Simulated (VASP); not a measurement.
# ScCu (R-3m) in VASP: notebook

Runs on ScCu. Level: PBEsol. Tasks: single point.

Program: VASP 6.6.1. These are calculated values, not measurements. Logs are shortened: lines on timing, memory, paths and dates and some standing lists are left out, and cuts for length are marked.

**1. The cell of the first run**

Symmetry: R-3m, No. 166, trigonal system. The conventional cell has a = 5.162 Å, b = 5.162 Å, c = 4.488 Å, α = 90.00°, β = 90.00°, γ = 120.00°. Within 3.0 Å of Sc (site symmetry -3m) lie 2 Cu at 2.24 Å. Within 3.0 Å of Cu (site symmetry -3m) lie 2 Sc at 2.24 Å.

**2. Single point, PBEsol**

INCAR reads:

```
PREC = Accurate ; ENCUT = 520
EDIFF = 1E-6 ; ISMEAR = 0
SIGMA = 0.15 ; LREAL = False
LASPH = True ; NELM = 80
ALGO = Fast ; ISIF = 2
LWAVE = False ; LCHARG = False
GGA = PS ; NBANDS = 18
```

KPOINTS reads:

```
regular mesh
0
Gamma
  16 16 16
```

POSCAR reads:

```
ScCu
1.0
    3.2969547213     -0.3528106528     -0.3528106528
   -0.3528106528      3.2969547213     -0.3528106528
   -0.3528106528     -0.3528106528      3.2969547213
Sc Cu
1 1
Direct
    0.5000000000      0.5000000000      0.5000000000
    0.0000000000      0.0000000000      0.0000000000
```

Potentials or basis: VASP PAW PBE potentials, release 64 (Sc_sv, Cu).

On the command line:

```bash
$ cat potpaw_PBE.64/Sc_sv/POTCAR potpaw_PBE.64/Cu/POTCAR > POTCAR
$ mpirun -np 1 vasp_std > vasp.out
```

OUTCAR:

```text
PREC = Accurate
   ENCUT = 520
   EDIFF = 1E-6
   ISMEAR = 0
   LREAL = False
   LASPH = True
   NELM = 80
   ISIF = 2
   GGA = PS

 ion  position               nearest neighbor table
   1  0.500  0.500  0.500-   2 2.24   2 2.24   2 3.07   2 3.07   2 3.07   2 3.07   2 3.07   2 3.07

   2  0.000  0.000  0.000-   1 2.24   1 2.24   1 3.07   1 3.07   1 3.07   1 3.07   1 3.07   1 3.07

  LATTYP: Found a trigonal (rhomboedric) cell.
 ALAT       =     3.3344956362
 COS(alpha) =    -0.1980352222

  Lattice vectors:

 A1 = (   3.2969547213,  -0.3528106528,  -0.3528106528)
 A2 = (  -0.3528106528,   3.2969547213,  -0.3528106528)
 A3 = (  -0.3528106528,  -0.3528106528,   3.2969547213)

Analysis of symmetry for initial positions (statically):
=====================================================================
 Subroutine PRICEL returns:
 Original cell was already a primitive cell.

 Routine SETGRP: Setting up the symmetry group for a
 trigonal (rhombohedral) supercell.

 Subroutine GETGRP returns: Found 12 space group operations
 (whereof 12 operations were pure point group operations)
 out of a pool of 12 trial point group operations.

The static configuration has the point symmetry D_3d.

Analysis of symmetry for dynamics (positions and initial velocities):
=====================================================================
 Subroutine PRICEL returns:
 Original cell was already a primitive cell.

 Routine SETGRP: Setting up the symmetry group for a
 trigonal (rhombohedral) supercell.

 Subroutine GETGRP returns: Found 12 space group operations
 (whereof 12 operations were pure point group operations)
 out of a pool of 12 trial point group operations.

The dynamic configuration has the point symmetry D_3d.

 Subroutine INISYM returns: Found 12 space group operations
 (whereof 12 operations are pure point group operations),
 and found     1 'primitive' translations

----------------------------------------------------------------------------------------

                                     Primitive cell

  volume of cell :      34.5186

  direct lattice vectors                    reciprocal lattice vectors
     3.296954721 -0.352810653 -0.352810653     0.311294047  0.037303832  0.037303832
    -0.352810653  3.296954721 -0.352810653     0.037303832  0.311294047  0.037303832
    -0.352810653 -0.352810653  3.296954721     0.037303832  0.037303832  0.311294047

  length of vectors
     3.334495636  3.334495636  3.334495636     0.315732696  0.315732696  0.315732696

  position of ions in fractional coordinates (direct lattice)
     0.500000000  0.500000000  0.500000000
     0.000000000  0.000000000  0.000000000

  ion indices of the primitive-cell ions
   primitive index   ion index
                 1           1
                 2           2

----------------------------------------------------------------------------------------

 KPOINTS: regular mesh

Automatic generation of k-mesh.
 Grid dimensions read from file:
 generate k-points for:   16   16   16

 Generating k-lattice:

  Cartesian coordinates                     Fractional coordinates (reciprocal lattice)
     0.019455878  0.002331490  0.002331490     0.062500000 -0.000000000 -0.000000000
     0.002331490  0.019455878  0.002331490    -0.000000000  0.062500000 -0.000000000
     0.002331490  0.002331490  0.019455878    -0.000000000 -0.000000000  0.062500000

  Length of vectors
     0.019733294  0.019733294  0.019733294

  Shift w.r.t. Gamma in fractional coordinates (k-lattice)
     0.000000000  0.000000000  0.000000000

 Subroutine IBZKPT returns following result:
 ===========================================

 Found    417 irreducible k-points:

 Following reciprocal coordinates:
            Coordinates               Weight
  0.000000  0.000000  0.000000      1.000000
  0.062500 -0.000000  0.000000      6.000000
  0.125000 -0.000000  0.000000      6.000000
  0.187500  0.000000  0.000000      6.000000
  0.250000 -0.000000  0.000000      6.000000
  0.312500  0.000000  0.000000      6.000000
[... 16 lines left out ...]
 -0.125000  0.062500 -0.000000     12.000000
 -0.062500  0.062500  0.000000      6.000000
 [... further k-points ...]
   k-points           NKPTS =    417   k-points in BZ     NKDIM =    417   number of bands    NBANDS=     18
   number of dos      NEDOS =    301   number of ions     NIONS =      2
   total plane-waves  NPLWV =  21952
   dimension x,y,z NGX =    28 NGY =   28 NGZ =   28
   dimension x,y,z NGXF=    56 NGYF=   56 NGZF=   56
   ions per type =               1   1
   NGX,Y,Z   is equivalent  to a cutoff of  13.96, 13.96, 13.96 a.u.
   NGXF,Y,Z  is equivalent  to a cutoff of  27.92, 27.92, 27.92 a.u.
 SYSTEM =  unknown system
   PREC   = accura    normal or accurate (medium, high low for compatibility)
   ISTART =      0    job   : 0-new  1-cont  2-samecut
   ICHARG =      2    charge: 1-file 2-atom 10-const
   ISPIN  =      1    spin polarized calculation?
   LNONCOLLINEAR =      F non collinear calculations
   LSORBIT =      F    spin-orbit coupling
   LASPH  =      T    aspherical Exc in radial PAW
   ENCUT  =  520.0 eV  38.22 Ry    6.18 a.u.   6.20  6.20  6.20*2*pi/ulx,y,z
   NELM   =     80;   NELMIN=  2; NELMDL= -5     # of ELM steps
   EDIFF  = 0.1E-05   stopping-criterion for ELM
   LREAL  =      F    real-space projection
   EDIFFG = 0.1E-04   stopping-criterion for IOM
   NSW    =      0    number of steps for IOM
   IBRION =     -1    ionic relax: 0-MD 1-quasi-New 2-CG
   NFREE  =      0    steps in history (QN), initial steepest desc. (CG)
   ISIF   =      2    stress and relaxation
   ISYM   =      2    0-nonsym 1-usesym 2-fastsym
   POTIM  = 0.5000    time-step for ionic-motion
   TEBEG  =    0.0;   TEEND  =   0.0 temperature during run
   PSTRESS=    0.0 pullay stress
   NELECT =      22.0000    total number of electrons
   NUPDOWN=      -1.0000    fix difference up-down
   EMIN   =  10.00;   EMAX   =-10.00  energy-range for DOS
   EFERMI =   0.00;   METHOD = LEGACY
   ISMEAR =     0;   SIGMA  =   0.15  broadening in eV -4-tet -1-fermi 0-gaus
   EFERMI_NEDOS =   21; number of points for ismear=-14 and -15
   IALGO  =     68    algorithm
   IMIX   =      4    mixing-type and parameters
     AMIX     =   0.40;   BMIX     =  1.00
     AMIX_MAG =   1.60;   BMIX_MAG =  1.00
  volume/ion in A,a.u.               =      17.26       116.47
  Fermi-wavevector in a.u.,A,eV,Ry     =   1.408850  2.662340 27.005625  1.984857
  Thomas-Fermi vector in A             =   2.530966
   LORBIT       =      0    0 simple, 1 ext, 2 COOP (PROOUT), +10 PAW based schemes
   GGA     = PS    functional components
   LHFCALC =     F    Hartree Fock is set to
   AEXX    =    0.0000 exact exchange contribution
   IVDW    =     0    specifies the selected vdW correction
   LEPSILON=     F    determine dielectric tensor
   LRPA    =     F    only Hartree local field effects (RPA)
 non-spin polarized calculation
 RMM-DIIS sequential band-by-band and
 Gauss-broadening in eV      SIGMA  =   0.15
  energy-cutoff  :      520.00
  volume of cell :       34.52
 maximum number of plane-waves:       948
 NGX is ok and might be reduce to    28
   NGX = 13   NGY = 13   NGZ = 13

 number of electron      21.9999995 magnetization

 Free energy of the ion-electron system (eV)
  ---------------------------------------------------
  ext. energy  EPLUGINS =         0.00000000
  ---------------------------------------------------
  free energy    TOTEN  =       -10.30277019 eV

  energy without entropy =      -10.28179628  energy(sigma->0) =      -10.29228324

 E-fermi :   5.3722     XC(G=0): -11.1908

 val. band max:        5.3713429236   @ k =  -0.3750  -0.3750   0.2500
 cond. band min:       5.3806877637   @ k =  -0.2500  -0.2500   0.0625
 fundamental gap:      0.0093448401
 Fermi energy:         5.3721606397

 k-point     1 :       0.0000    0.0000    0.0000
  band No.  band energies     occupation
      1     -44.0091      2.00000
      2     -22.8663      2.00000
      3     -22.5855      2.00000
      4     -22.5855      2.00000
      5      -1.6297      2.00000
      6       0.7996      2.00000
[... 10 lines left out ...]
     17      12.7637      0.00000
     18      13.2249      0.00000

 k-point     2 :       0.0625   -0.0000    0.0000
  band No.  band energies     occupation
      1     -44.0083      2.00000
      2     -22.8700      2.00000
      3     -22.5910      2.00000
      4     -22.5852      2.00000
      5      -1.5598      2.00000
      6       0.8216      2.00000
[... 10 lines left out ...]
     17      12.8708      0.00000
     18      13.1930      0.00000

 k-point     3 :       0.1250   -0.0000    0.0000
  band No.  band energies     occupation
      1     -44.0059      2.00000
      2     -22.8810      2.00000
      3     -22.6064      2.00000
      4     -22.5843      2.00000
      5      -1.3527      2.00000
      6       0.8825      2.00000
[... 10 lines left out ...]
     17      13.1706      0.00000
     18      13.5582      0.00000

 k-point     4 :       0.1875    0.0000    0.0000
  band No.  band energies     occupation
      1     -44.0023      2.00000
      2     -22.8988      2.00000
      3     -22.6279      2.00000
      4     -22.5831      2.00000
      5      -1.0165      2.00000
      6       0.9630      2.00000
[... 375 lines left out ...]
      4     -22.5857      2.00000
      5      -1.0717      2.00000
      6       0.8820      2.00000
[... 10 lines left out ...]
     17      13.6226      0.00000
     18      14.3291      0.00000

 k-point    23 :      -0.1250    0.0625   -0.0000
  band No.  band energies     occupation
      1     -44.0058      2.00000
      2     -22.8746      2.00000
      3     -22.6082      2.00000
      4     -22.5870      2.00000
      5      -1.3681      2.00000
      6       0.8230      2.00000
[... 10 lines left out ...]
     17      13.1955      0.00000
     18      13.6193      0.00000

 k-point    24 :      -0.0625    0.0625    0.0000
  band No.  band energies     occupation
      1     -44.0078      2.00000
      2     -22.8685      2.00000
      3     -22.5938      2.00000
      4     -22.5871      2.00000
      5      -1.5327      2.00000
      6       0.8007      2.00000
[... 10 lines left out ...]
     17      12.9334      0.00000
     18      13.1927      0.00000

 [... further k-points ...]
[... 5 lines left out ...]
  --------------------------------------------------------------------------------------
  -------------------------------------------------------------------------------------
  Total        1.1867207      1.1867207      1.1867207      3.8853326      3.8853326      3.8853326
  in kB       55.0815202     55.0815202     55.0815202    180.3373139    180.3373139    180.3373139
  external PRESSURE =      55.0815202 kB  Pullay stress =       0.0000000 kB

 VOLUME and BASIS-vectors are now :
 -----------------------------------------------------------------------------
  energy-cutoff  :      520.00
  volume of cell :       34.52
      direct lattice vectors                 reciprocal lattice vectors
     3.296954721 -0.352810653 -0.352810653     0.311294047  0.037303832  0.037303832
    -0.352810653  3.296954721 -0.352810653     0.037303832  0.311294047  0.037303832
    -0.352810653 -0.352810653  3.296954721     0.037303832  0.037303832  0.311294047

 POSITION                                       TOTAL-FORCE (eV/Angst)
 -----------------------------------------------------------------------------------
      1.29567      1.29567      1.29567         0.000000      0.000000     -0.000000
      0.00000      0.00000      0.00000        -0.000000     -0.000000      0.000000
 -----------------------------------------------------------------------------------
    total drift:                               -0.000000      0.000000      0.000000

  FREE ENERGIE OF THE ION-ELECTRON SYSTEM (eV)
  ---------------------------------------------------
  free  energy   TOTEN  =       -10.3027701918 eV

  energy  without entropy=      -10.2817962831  energy(sigma->0) =      -10.29228324
```

It took 9.4 min on 1 thread of Oxide Virtual Turin-like, shared host; peak memory 0.34 GiB.

What came out:

- Free energy: -10.3028 eV
- Pressure: 5.5 GPa
- Band gap on the k mesh: zero (band 11 reaches 6.51 eV, above the bottom of band 12 at 4.49 eV)

Levels at points of the mesh, in eV from the Fermi level:
```
           k point  band 8  band 9  band 10  band 11  band 12  band 13  band 14  band 15
(0.00, 0.00, 0.00)   -4.51   -3.34    -3.34     1.03     1.03     2.86     3.02     3.02
(0.50, 0.00, 0.00)   -3.47   -3.35    -3.12    -2.35     0.04     0.90     2.28     2.67
(0.50, 0.50, 0.00)   -3.99   -3.11    -1.97    -1.02     0.89     2.40     2.53     2.70
(0.50, 0.50, 0.50)   -3.19   -3.19    -1.82    -1.82    -0.33     2.26     3.57     3.57
```

Caveat: the PAW data sets were made with another functional, which shifts forces and pressure a little.

**3. Single point, PBEsol**

INCAR reads:

```
SYSTEM = ScCu
PREC = Accurate ; ENCUT = 520
EDIFF = 1E-7 ; ISMEAR = 0
SIGMA = 0.15 ; LREAL = .False.
LASPH = .True. ; NELM = 60
ALGO = Fast ; ISIF = 2
LWAVE = .False. ; LCHARG = .True.
GGA = PS ; LELF = .True.
LVHAR = .True. ; NBANDS = 18
```

KPOINTS reads:

```
Automatic mesh
0
Gamma
  16 16 16
  0 0 0
```

POSCAR reads:

```
ScCu
1.0
    3.3004854024      0.3968325557      0.3968325557
    0.3968325557      3.3004854024      0.3968325557
    0.3968325557      0.3968325557      3.3004854024
Sc Cu
1 1
Direct
    0.5000000000      0.5000000000      0.5000000000
    0.0000000000      0.0000000000      0.0000000000
```

Potentials or basis: VASP PAW PBE potentials, release 64 (Sc_sv, Cu).

On the command line:

```bash
$ cat potpaw_PBE.64/Sc_sv/POTCAR potpaw_PBE.64/Cu/POTCAR > POTCAR
$ mpirun -np 1 vasp_std > vasp.out
```

It took 7.9 min on 1 thread of Oxide Virtual Turin-like, shared host; peak memory 0.34 GiB.

Results (log left out):

```
Free energy            : -10.9360 eV
Pressure               : 2.0 GPa
Band gap on the k mesh : zero (band 11 reaches 6.64 eV, above the bottom of band 12 at 4.64 eV)
```

Stress tensor (GPa, compression positive):
```
 2.02 -4.26 -4.26
-4.26  2.02 -4.26
-4.26 -4.26  2.02
```

Levels at points of the mesh, in eV from the Fermi level:
```csv
k point,band 8,band 9,band 10,band 11,band 12,band 13,band 14,band 15
"(0.00, 0.00, 0.00)",-3.66,-3.66,-3.17,1.03,1.03,2.72,3.11,3.11
"(0.50, 0.00, 0.00)",-3.34,-3.19,-3.19,-2.28,-0.04,1.86,1.98,2.36
"(0.50, 0.50, 0.00)",-3.57,-3.02,-2.21,-0.74,0.71,1.81,2.80,2.95
"(0.50, 0.50, 0.50)",-3.02,-3.02,-2.23,-0.74,-0.74,0.61,3.54,3.54
```

Caveat: the PAW data sets were made with another functional, which shifts forces and pressure a little.

(Part 1 of 2 ends here.)
